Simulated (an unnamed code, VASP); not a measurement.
# BeS in two plane-wave programs

One calculation is typed for both programs; each brings its own data sets. How far apart do they land? The cell is taken from a series of runs on this material, whose earlier steps may have relaxed, scaled, displaced or heated it; both programs get it as it stands.

Program: the unnamed code. Level of theory: plane waves, with VASP 6.6.1 beside it; PBE. Results are calculated unless marked as measured.

## Step 1: The structure

It takes space group F-43m (No. 216, cubic). Conventional cell: a = 4.900 Å, b = 4.900 Å, c = 4.900 Å, α = 90.00°, β = 90.00°, γ = 90.00°. Be has 4 S at 2.12 Å nearest. Nearest to S lie 4 Be at 2.12 Å. Farther neighbours and most contacts between anions are not listed.

## Step 2: VASP: zone-centre phonons, PBE

Second derivatives magnify differences that forces hide, and they need a tight electronic threshold.

Lines of VASP's logs that name or quote its potential files are left out.

File INCAR:

```
SYSTEM = BeS
PREC = Accurate
ENCUT = 600
EDIFF = 1E-08
NELM = 120
ISMEAR = 0
SIGMA = 0.01
LREAL = .FALSE.
ALGO = Normal
GGA = PE
NBANDS = 10
LORBIT = 11
LWAVE = .FALSE.
LCHARG = .FALSE.
ISIF = 2
IBRION = 8
LEPSILON = .TRUE.
LASPH = .TRUE.
GGA_COMPAT = .FALSE.
EFERMI = MIDGAP
KPAR = 2
```

File POSCAR:

```
BeS
1.0
    0.0000000000      2.4501359042      2.4501359042
    2.4501359042      0.0000000000      2.4501359042
    2.4501359042      2.4501359042      0.0000000000
Be S
1 1
Direct
    0.0000000000      0.0000000000      0.0000000000
    0.2500000000      0.2500000000      0.2500000000
```

File KPOINTS:

```
Automatic mesh
0
Gamma
8 8 8
0 0 0
```

PAW data sets: Be and S (PBE family, release 64).

The run is started by

```sh
> mpirun -np 2 vasp_std
```

Numbers of over 12 decimals in the logs are rounded to 6 here.

What it wrote:

```text
[banner, memory and clock lines left out]
running    2 mpi-ranks, on    1 nodes
 distrk:  each k-point on    1 cores,    2 groups
 distr:  one band on    1 cores,    1 groups

 POSCAR found type information on POSCAR BeS
 POSCAR found :  2 types and       2 ions
 LDA part: xc-table for (Slater+PW92), standard interpolation
 POSCAR, INCAR and KPOINTS ok, starting setup
 FFT: planning ... GRIDC
 FFT: planning ... GRID_SOFT
 FFT: planning ... GRID
 WAVECAR not read
 entering main loop
       N       E                     dE             d eps       ncg     rms          rms(c)
DAV:   1     0.238672861542E+02    0.23867E+02   -0.42692E+03   580   0.774E+02
DAV:   2    -0.886764623861E+01   -0.32735E+02   -0.31882E+02   778   0.126E+02
DAV:   3    -0.101634147975E+02   -0.12958E+01   -0.12942E+01   744   0.270E+01
DAV:   4    -0.101713707342E+02   -0.79559E-02   -0.79538E-02   764   0.238E+00
DAV:   5    -0.101714158281E+02   -0.45094E-04   -0.45092E-04   726   0.163E-01    0.542E+00
DAV:   6    -0.100459378986E+02    0.12548E+00   -0.12855E-01   668   0.179E+00    0.371E+00
DAV:   7    -0.100104016186E+02    0.35536E-01   -0.11043E-01   682   0.186E+00    0.102E+00
DAV:   8    -0.100116904428E+02   -0.12888E-02   -0.67558E-03   796   0.440E-01    0.133E-01
DAV:   9    -0.100117903058E+02   -0.99863E-04   -0.50865E-04   738   0.152E-01    0.266E-02
DAV:  10    -0.100118406378E+02   -0.50332E-04   -0.85189E-05   712   0.566E-02    0.110E-02
DAV:  11    -0.100118455415E+02   -0.49038E-05   -0.17227E-05   690   0.229E-02    0.872E-03
DAV:  12    -0.100118458384E+02   -0.29682E-06   -0.44306E-07   700   0.486E-03    0.255E-03
DAV:  13    -0.100118460021E+02   -0.16375E-06   -0.13707E-07   674   0.213E-03    0.298E-03
DAV:  14    -0.100118459392E+02    0.62898E-07   -0.17049E-08   570   0.639E-04    0.512E-04
DAV:  15    -0.100118459335E+02    0.56777E-08   -0.16627E-09   358   0.261E-04
   1 F= -.10011846E+02 E0= -.10011846E+02  d E =0.000000E+00
 Linear response reoptimize wavefunctions to high precision
DAV:   1    -0.100118459329E+02    0.66893E-09   -0.16150E-10   482   0.975E-05
DAV:   2    -0.100118459329E+02   -0.14325E-10   -0.13240E-11   342   0.290E-05
 Linear response G [H, r] |phi>, progress :
  Direction:   1
       N       E                     dE             d eps       ncg     rms
RMM:   1    -0.382496038322E+02   -0.38250E+02   -0.35117E+01  1422   0.461E+01
RMM:   2    -0.315425672789E+02    0.67070E+01   -0.22925E+00   971   0.108E+01
RMM:   3    -0.315610352485E+02   -0.18468E-01   -0.28229E-02  1005   0.161E+00
RMM:   4    -0.315619464939E+02   -0.91125E-03    0.70065E-03  1021   0.249E-01
RMM:   5    -0.315627001877E+02   -0.75369E-03    0.54576E-04  1033   0.393E-02
RMM:   6    -0.315627411965E+02   -0.41009E-04    0.17020E-04  1052   0.735E-03
RMM:   7    -0.315627574631E+02   -0.16267E-04    0.10451E-05  1052   0.157E-03
RMM:   8    -0.315627588185E+02   -0.13554E-05    0.53508E-07  1005   0.575E-04
RMM:   9    -0.315627592828E+02   -0.46425E-06   -0.93306E-06   845   0.389E-04
RMM:  10    -0.315627590858E+02    0.19697E-06   -0.68403E-06   826   0.359E-04
RMM:  11    -0.315627590975E+02   -0.11704E-07    0.44941E-07   708   0.353E-04
RMM:  12    -0.315627590830E+02    0.14503E-07   -0.17326E-05   604   0.354E-04
 Linear response G [H, r] |phi>, progress :
  Direction:   2
       N       E                     dE             d eps       ncg     rms
RMM:   1    -0.357906461486E+02   -0.35791E+02   -0.25351E+01  1417   0.452E+01
RMM:   2    -0.325889522782E+02    0.32017E+01   -0.18043E+00   964   0.101E+01
RMM:   3    -0.326112106305E+02   -0.22258E-01   -0.22159E-02  1011   0.152E+00
RMM:   4    -0.326122053791E+02   -0.99475E-03    0.70922E-03  1015   0.240E-01
RMM:   5    -0.326129555616E+02   -0.75018E-03    0.56092E-04  1036   0.393E-02
RMM:   6    -0.326129963130E+02   -0.40751E-04    0.18721E-04  1053   0.736E-03
RMM:   7    -0.326130125562E+02   -0.16243E-04    0.26077E-05  1048   0.156E-03
RMM:   8    -0.326130138855E+02   -0.13293E-05    0.12957E-05  1006   0.542E-04
RMM:   9    -0.326130145004E+02   -0.61491E-06    0.63966E-06   840   0.356E-04
RMM:  10    -0.326130146158E+02   -0.11534E-06    0.52790E-06   826   0.327E-04
RMM:  11    -0.326130146435E+02   -0.27753E-07    0.52491E-06   745   0.322E-04
RMM:  12    -0.326130146444E+02   -0.85552E-09    0.62278E-06   615   0.322E-04
RMM:  13    -0.326130146527E+02   -0.82849E-08    0.77520E-06   531   0.322E-04
 Linear response G [H, r] |phi>, progress :
  Direction:   3
       N       E                     dE             d eps       ncg     rms
RMM:   1    -0.253187003187E+02   -0.25319E+02    0.76331E+01  1376   0.447E+01
RMM:   2    -0.224873817659E+02    0.28313E+01   -0.22758E+00   951   0.101E+01
RMM:   3    -0.224951097906E+02   -0.77280E-02   -0.50603E-02   967   0.164E+00
RMM:   4    -0.224952608713E+02   -0.15108E-03   -0.95192E-04   999   0.253E-01
RMM:   5    -0.224952780342E+02   -0.17163E-04   -0.33074E-05  1028   0.395E-02
[...]
Linear response to external field (no local field effect), progress :
  Direction:   1
       N       E                     dE             d eps       ncg     rms          rms(c)
RMM:   1    -0.444330701612E+00   -0.44433E+00   -0.16467E+00  1332   0.295E+00
RMM:   2    -0.452302289026E+00   -0.79716E-02   -0.59389E-03   960   0.545E-01
[...]
RMM:  10    -0.383225524185E+00    0.12628E-05   -0.87487E-08  3457   0.320E-04    0.821E-05
RMM:  11    -0.383224182279E+00    0.13419E-05   -0.29873E-08  3272   0.116E-04    0.131E-05
RMM:  12    -0.383224235675E+00   -0.53397E-07   -0.12537E-08  1866   0.403E-05    0.123E-05
RMM:  13    -0.383224155423E+00    0.80252E-07   -0.27455E-08  1238   0.422E-05    0.331E-06
 change of polarisation eV/A/(eV/A) component  1 :     0.693     0.160     0.096
 dielectric tensor                  component  1 :     5.260     0.982     0.588
 Linear response to external field, progress :
  Direction:   2
       N       E                     dE             d eps       ncg     rms          rms(c)
RMM:   1    -0.377605400605E+00   -0.37761E+00   -0.13637E+00  4378   0.276E+00
RMM:   2    -0.383979594789E+00   -0.63742E-02   -0.51931E-03  3140   0.505E-01    0.139E+00
RMM:   3    -0.357066888771E+00    0.26913E-01   -0.24906E-02  3082   0.789E-01    0.752E-01
RMM:   4    -0.370067881903E+00   -0.13001E-01   -0.13480E-02  3193   0.614E-01    0.234E-01
RMM:   5    -0.382651782225E+00   -0.12584E-01   -0.46204E-04  3158   0.167E-01    0.585E-02
RMM:   6    -0.382529147837E+00    0.12263E-03   -0.48141E-06  3346   0.171E-02    0.398E-02
RMM:   7    -0.383153206701E+00   -0.62406E-03   -0.12341E-05  3189   0.218E-02    0.166E-03
RMM:   8    -0.383204930448E+00   -0.51724E-04   -0.33199E-07  3397   0.331E-03    0.656E-04
RMM:   9    -0.383226596076E+00   -0.21666E-04   -0.13312E-07  3316   0.131E-03    0.818E-04
RMM:  10    -0.383225309815E+00    0.12863E-05   -0.31228E-08  3454   0.316E-04    0.811E-05
RMM:  11    -0.383223977391E+00    0.13324E-05   -0.63007E-09  3276   0.112E-04    0.131E-05
RMM:  12    -0.383224031089E+00   -0.53698E-07    0.82254E-09  1859   0.374E-05    0.126E-05
RMM:  13    -0.383223953764E+00    0.77325E-07    0.11291E-08  1248   0.394E-05    0.333E-06
 change of polarisation eV/A/(eV/A) component  2 :     0.150     0.693     0.078
 dielectric tensor                  component  2 :     0.920     5.260     0.481
 Linear response to external field, progress :
  Direction:   3
       N       E                     dE             d eps       ncg     rms          rms(c)
RMM:   1    -0.377632850624E+00   -0.37763E+00   -0.13640E+00  4380   0.276E+00
RMM:   2    -0.383979512751E+00   -0.63467E-02   -0.51936E-03  3141   0.505E-01    0.139E+00
RMM:   3    -0.357066969239E+00    0.26913E-01   -0.24910E-02  3082   0.789E-01    0.752E-01
RMM:   4    -0.370067802857E+00   -0.13001E-01   -0.13482E-02  3191   0.614E-01    0.234E-01
RMM:   5    -0.382653680399E+00   -0.12586E-01   -0.46294E-04  3159   0.167E-01    0.586E-02
RMM:   6    -0.382530571015E+00    0.12311E-03   -0.49361E-06  3351   0.171E-02    0.399E-02
RMM:   7    -0.383152796368E+00   -0.62223E-03   -0.12493E-05  3187   0.219E-02    0.167E-03
RMM:   8    -0.383204820190E+00   -0.52024E-04   -0.40800E-07  3392   0.332E-03    0.660E-04
RMM:   9    -0.383226593126E+00   -0.21773E-04   -0.18864E-07  3315   0.132E-03    0.820E-04
RMM:  10    -0.383225326738E+00    0.12664E-05   -0.88243E-08  3439   0.320E-04    0.821E-05
RMM:  11    -0.383223989104E+00    0.13376E-05   -0.29837E-08  3279   0.116E-04    0.131E-05
RMM:  12    -0.383224040584E+00   -0.51480E-07   -0.79464E-09  1870   0.403E-05    0.123E-05
RMM:  13    -0.383223961173E+00    0.79411E-07   -0.46945E-09  1247   0.422E-05    0.336E-06
 change of polarisation eV/A/(eV/A) component  3 :     0.117     0.139     0.693
 dielectric tensor                  component  3 :     0.717     0.852     5.260
 Linear response DOF=           2
 Linear response progress:
  Degree of freedom:   1/  2
       N       E                     dE             d eps       ncg     rms          rms(c)
RMM:   1    -0.928598018574E-02   -0.92860E-02   -0.88016E-03  4563   0.640E-01
RMM:   2    -0.801558597244E-02    0.12704E-02   -0.63012E-04  3082   0.161E-01    0.809E-02
RMM:   3    -0.796207119692E-02    0.53515E-04   -0.72489E-05  3168   0.439E-02    0.456E-02
RMM:   4    -0.802179661724E-02   -0.59725E-04   -0.95746E-05  3034   0.467E-02    0.676E-03
RMM:   5    -0.801985940188E-02    0.19372E-05   -0.32149E-05  3242   0.103E-02    0.146E-03
RMM:   6    -0.801586296513E-02    0.39964E-05    0.70562E-07  3236   0.243E-03    0.623E-04
RMM:   7    -0.801308229825E-02    0.27807E-05    0.64281E-08  3226   0.104E-03    0.124E-04
RMM:   8    -0.801302802224E-02    0.54276E-07   -0.39552E-07  3359   0.169E-04    0.238E-05
RMM:   9    -0.801295852240E-02    0.69500E-07    0.12950E-07  3344   0.374E-05    0.886E-06
RMM:  10    -0.801296710289E-02   -0.85805E-08    0.40276E-08  3407   0.156E-05    0.289E-06
 first order change of Fermi-energy  -0.10911E+01
 force on displaced ion       1 direction 1 :  -7.688   0.000   0.000
 Born effective charge ion    1 direction 1 :   1.644   0.000   0.000
 Linear response progress:
  Degree of freedom:   2/  2
       N       E                     dE             d eps       ncg     rms          rms(c)
RMM:   1    -0.102001566830E+00   -0.10200E+00    0.26985E-02  4145   0.217E+00
RMM:   2    -0.101511690848E+00    0.48988E-03   -0.85597E-04  3039   0.275E-01    0.133E-01
RMM:   3    -0.102103376856E+00   -0.59169E-03   -0.47271E-05  3122   0.587E-02    0.723E-02
RMM:   4    -0.102889189089E+00   -0.78581E-03   -0.59385E-05  3067   0.460E-02    0.162E-02
RMM:   5    -0.102911303481E+00   -0.22114E-04   -0.68189E-06  3225   0.152E-02    0.844E-03
RMM:   6    -0.102909827186E+00    0.14763E-05    0.63189E-07  3336   0.188E-03    0.725E-03
RMM:   7    -0.102914135967E+00   -0.43088E-05    0.69403E-07  3121   0.177E-03    0.940E-04
RMM:   8    -0.102910991832E+00    0.31441E-05    0.80369E-07  3330   0.431E-04    0.179E-04
RMM:   9    -0.102910226406E+00    0.76543E-06    0.11289E-06  3328   0.186E-04    0.105E-05
RMM:  10    -0.102910173767E+00    0.52639E-07    0.10342E-06  3469   0.527E-05    0.241E-05
RMM:  11    -0.102910225902E+00   -0.52135E-07    0.10179E-06  3446   0.319E-05    0.475E-06
RMM:  12    -0.102910217714E+00    0.81875E-08    0.99280E-07  3272   0.269E-05    0.273E-06
RMM:  13    -0.102910224619E+00   -0.69052E-08    0.99111E-07  2869   0.264E-05    0.179E-07
RMM:  14    -0.102910224459E+00    0.16023E-09    0.99637E-07  1912   0.259E-05    0.353E-08
 first order change of Fermi-energy   0.10914E+01
 force on displaced ion       2 direction 1 :  -7.685   0.000   0.000
 Born effective charge ion    2 direction 1 :  -1.652   0.000   0.000
 Born effective charges drift removed
 Linear response finished
```

Parts of OUTCAR (step 2):

```text
ion  position               nearest neighbor table
   1  0.000  0.000  0.000-   2 2.12   2 2.12   2 2.12   2 2.12
   2  0.250  0.250  0.250-   1 2.12   1 2.12   1 2.12   1 2.12

  LATTYP: Found a face centered cubic cell.
 ALAT       =     4.9002718084

 Subroutine GETGRP returns: Found 24 space group operations
 (whereof 24 operations were pure point group operations)

The static configuration has the point symmetry T_d .

 Found     29 irreducible k-points:

   k-points           NKPTS =     29   k-points in BZ     NKDIM =     29   number of bands    NBANDS=     10

   dimension x,y,z NGX =    28 NGY =   28 NGZ =   28
   dimension x,y,z NGXF=    56 NGYF=   56 NGZF=   56

   ENCUT  =  600.0 eV  44.10 Ry    6.64 a.u.   6.92  6.92  6.92*2*pi/ulx,y,z

   NELECT =       8.0000    total number of electrons

 k-points in reciprocal lattice and weights: Automatic mesh
   0.00000000  0.00000000  0.00000000       0.002
   0.12500000  0.00000000  0.00000000       0.016
   0.25000000  0.00000000  0.00000000       0.016
   0.37500000  0.00000000  0.00000000       0.016
   0.50000000  0.00000000  0.00000000       0.008
   0.12500000  0.12500000  0.00000000       0.012
   0.25000000  0.12500000  0.00000000       0.047
   0.37500000  0.12500000  0.00000000       0.047
   0.50000000  0.12500000  0.00000000       0.047
[...]
-0.37500000  0.50000000  0.12500000       0.023
  -0.25000000  0.50000000  0.25000000       0.012

 average (electrostatic) potential at core
       1 -34.7906       2 -86.4487

  Total       -0.2382552     -0.2382552     -0.2382552     -0.0000000      0.0000000     -0.0000000
  in kB      -12.9763497    -12.9763497    -12.9763497     -0.0000000      0.0000000     -0.0000000
  external PRESSURE =     -12.9763497 kB  Pullay stress =       0.0000000 kB

  energy-cutoff  :      600.00
  volume of cell :       29.42
      direct lattice vectors                 reciprocal lattice vectors
     0.000000000  2.450135904  2.450135904    -0.204070313  0.204070313  0.204070313
     2.450135904  0.000000000  2.450135904     0.204070313 -0.204070313  0.204070313
     2.450135904  2.450135904  0.000000000     0.204070313  0.204070313 -0.204070313

 POSITION                                       TOTAL-FORCE (eV/Angst)
 -----------------------------------------------------------------------------------
      0.00000      0.00000      0.00000        -0.000000      0.000000     -0.000000
      1.22507      1.22507      1.22507         0.000000     -0.000000      0.000000
 -----------------------------------------------------------------------------------
    total drift:                               -0.000000     -0.000000     -0.000000

 MACROSCOPIC STATIC DIELECTRIC TENSOR (including local field effects in DFT)
 ------------------------------------------------------
           5.260252     0.000000     0.000000
          -0.000000     5.260252     0.000000
           0.000000    -0.000000     5.260252
 ------------------------------------------------------

 PIEZOELECTRIC TENSOR (including local field effects)  for field in x, y, z        (C/m^2)
          XX          YY          ZZ          XY          YZ          ZX
  --------------------------------------------------------------------------------
  x     0.00000    -0.00000    -0.00000    -0.00000    -0.64773     0.00000
  y     0.00000     0.00000    -0.00000    -0.00000    -0.00000    -0.64773
  z     0.00000     0.00000     0.00000    -0.64773    -0.00000     0.00000

 BORN EFFECTIVE CHARGES (including local field effects) (in |e|, cummulative output)
 ---------------------------------------------------------------------------------
 ion    1
    1     1.64767     0.00000     0.00000
    2     0.00000     1.64767     0.00000
    3     0.00000    -0.00000     1.64767
 ion    2
    1    -1.64767     0.00000     0.00000
    2     0.00000    -1.64767     0.00000
    3     0.00000     0.00000    -1.64767

 Eigenvectors and eigenvalues of the dynamical matrix
 ----------------------------------------------------

   1 f  =   16.341257 THz   102.675145 2PiTHz  545.085657 cm-1    67.581978 meV
             X         Y         Z           dx          dy          dz
      0.000000  0.000000  0.000000     0.000000    0.883546    0.000000
      1.225068  1.225068  1.225068     0.000000   -0.468345    0.000000

   2 f  =   16.341257 THz   102.675145 2PiTHz  545.085657 cm-1    67.581978 meV
             X         Y         Z           dx          dy          dz
      0.000000  0.000000  0.000000     0.883546    0.000000    0.000000
      1.225068  1.225068  1.225068    -0.468345    0.000000    0.000000

   3 f  =   16.341257 THz   102.675145 2PiTHz  545.085657 cm-1    67.581978 meV
             X         Y         Z           dx          dy          dz
      0.000000  0.000000  0.000000     0.000000    0.000000    0.883546
      1.225068  1.225068  1.225068     0.000000    0.000000   -0.468345

   4 f/i=    0.001181 THz     0.007422 2PiTHz    0.039401 cm-1     0.004885 meV
             X         Y         Z           dx          dy          dz
      0.000000  0.000000  0.000000    -0.468345    0.000000    0.000000
      1.225068  1.225068  1.225068    -0.883546    0.000000    0.000000

   5 f/i=    0.001181 THz     0.007422 2PiTHz    0.039401 cm-1     0.004885 meV
             X         Y         Z           dx          dy          dz
      0.000000  0.000000  0.000000     0.000000    0.000000   -0.468345
      1.225068  1.225068  1.225068     0.000000    0.000000   -0.883546

   6 f/i=    0.001181 THz     0.007422 2PiTHz    0.039401 cm-1     0.004885 meV
             X         Y         Z           dx          dy          dz
      0.000000  0.000000  0.000000     0.000000   -0.468345    0.000000
      1.225068  1.225068  1.225068     0.000000   -0.883546    0.000000

 MACROSCOPIC STATIC DIELECTRIC TENSOR IONIC CONTRIBUTION
 ------------------------------------------------------
           2.172618     0.000000     0.000000
           0.000000     2.172618    -0.000000
           0.000000    -0.000000     2.172618
 ------------------------------------------------------

 ELASTIC MODULI CONTR FROM IONIC RELAXATION (kBar)
 Direction    XX          YY          ZZ          XY          YZ          ZX
 --------------------------------------------------------------------------------
 XX          -0.0000      0.0000     -0.0000      0.0000      0.0000     -0.0000
 YY           0.0000     -0.0000      0.0000      0.0000     -0.0000      0.0000
 ZZ          -0.0000      0.0000     -0.0000      0.0000     -0.0000     -0.0000
 XY           0.0000      0.0000      0.0000    -83.2006      0.0000      0.0000
 YZ           0.0000     -0.0000     -0.0000      0.0000    -83.2006      0.0000
 ZX          -0.0000      0.0000     -0.0000      0.0000      0.0000    -83.2006
 --------------------------------------------------------------------------------

 PIEZOELECTRIC TENSOR IONIC CONTR  for field in x, y, z        (C/m^2)
          XX          YY          ZZ          XY          YZ          ZX
  --------------------------------------------------------------------------------
  x    -0.00000     0.00000     0.00000     0.00000     0.40006     0.00000
  y     0.00000    -0.00000     0.00000     0.00000     0.00000     0.40006
  z    -0.00000    -0.00000    -0.00000     0.40006     0.00000    -0.00000
```

[end of part 1 of 2]

[Lines on the potential files, build, host, timing and source positions are cut from VASP's logs without a mark.]

[Logs are printed without paths, hosts, clocks, repeated set-up lines and the standing remarks that a program may print on its own settings, such as how far it seeks lower states.]

[Hosts, paths, dates, database ids (printed as entryN), source tags and the programs' standing remarks are cut or masked in the printed files.]

[VASP runs that did not converge can be left out without a line of their own.]
